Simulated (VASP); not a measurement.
Consider the following.

```yaml
crystal:
  lattice:
    - [0.00000, 3.31377, 3.31377]
    - [3.31377, 0.00000, 3.31377]
    - [3.31377, 3.31377, 0.00000]
  atoms:
    - { symbol: Rb, position: [0.00000, 0.00000, 0.00000] }
    - { symbol: Cl, position: [0.50000, 0.50000, 0.50000] }
```

Level of theory: MS2 meta-GGA, VASP's PBE PAW potentials (set 64) (plane waves; VASP). Settings: 520 eV cut-off, 8×8×8 Γ-centred mesh, tetrahedra with Blöchl corrections, potentials Rb_sv Cl.

Question: Give the energies of bands 6 to 11 at the high-symmetry points, in eV from the valence-band maximum.

Answer: 
| band | Γ | X | U | L | W |
|---|---|---|---|---|---|
| 6 | 0.00 | -0.32 | -0.37 | -0.78 | -0.40 |
| 7 | 0.00 | -0.10 | -0.28 | -0.30 | -0.24 |
| 8 | 0.00 | -0.10 | -0.21 | -0.30 | -0.24 |
| 9 | 5.57 | 6.68 | 7.40 | 8.12 | 8.10 |
| 10 | 8.58 | 8.83 | 9.07 | 8.39 | 8.10 |
| 11 | 8.58 | 9.97 | 9.79 | 10.77 | 10.13 |

The gap is direct, 5.56 eV, from the valence maximum at Γ to the conduction minimum at Γ.

Measured: gap 8.50 eV (computed value off by -2.94 eV), as given by Aguado et al., (1998), arXiv:cond-mat/9809176.

The compound is RbCl in the rock salt structure. It was relaxed first.
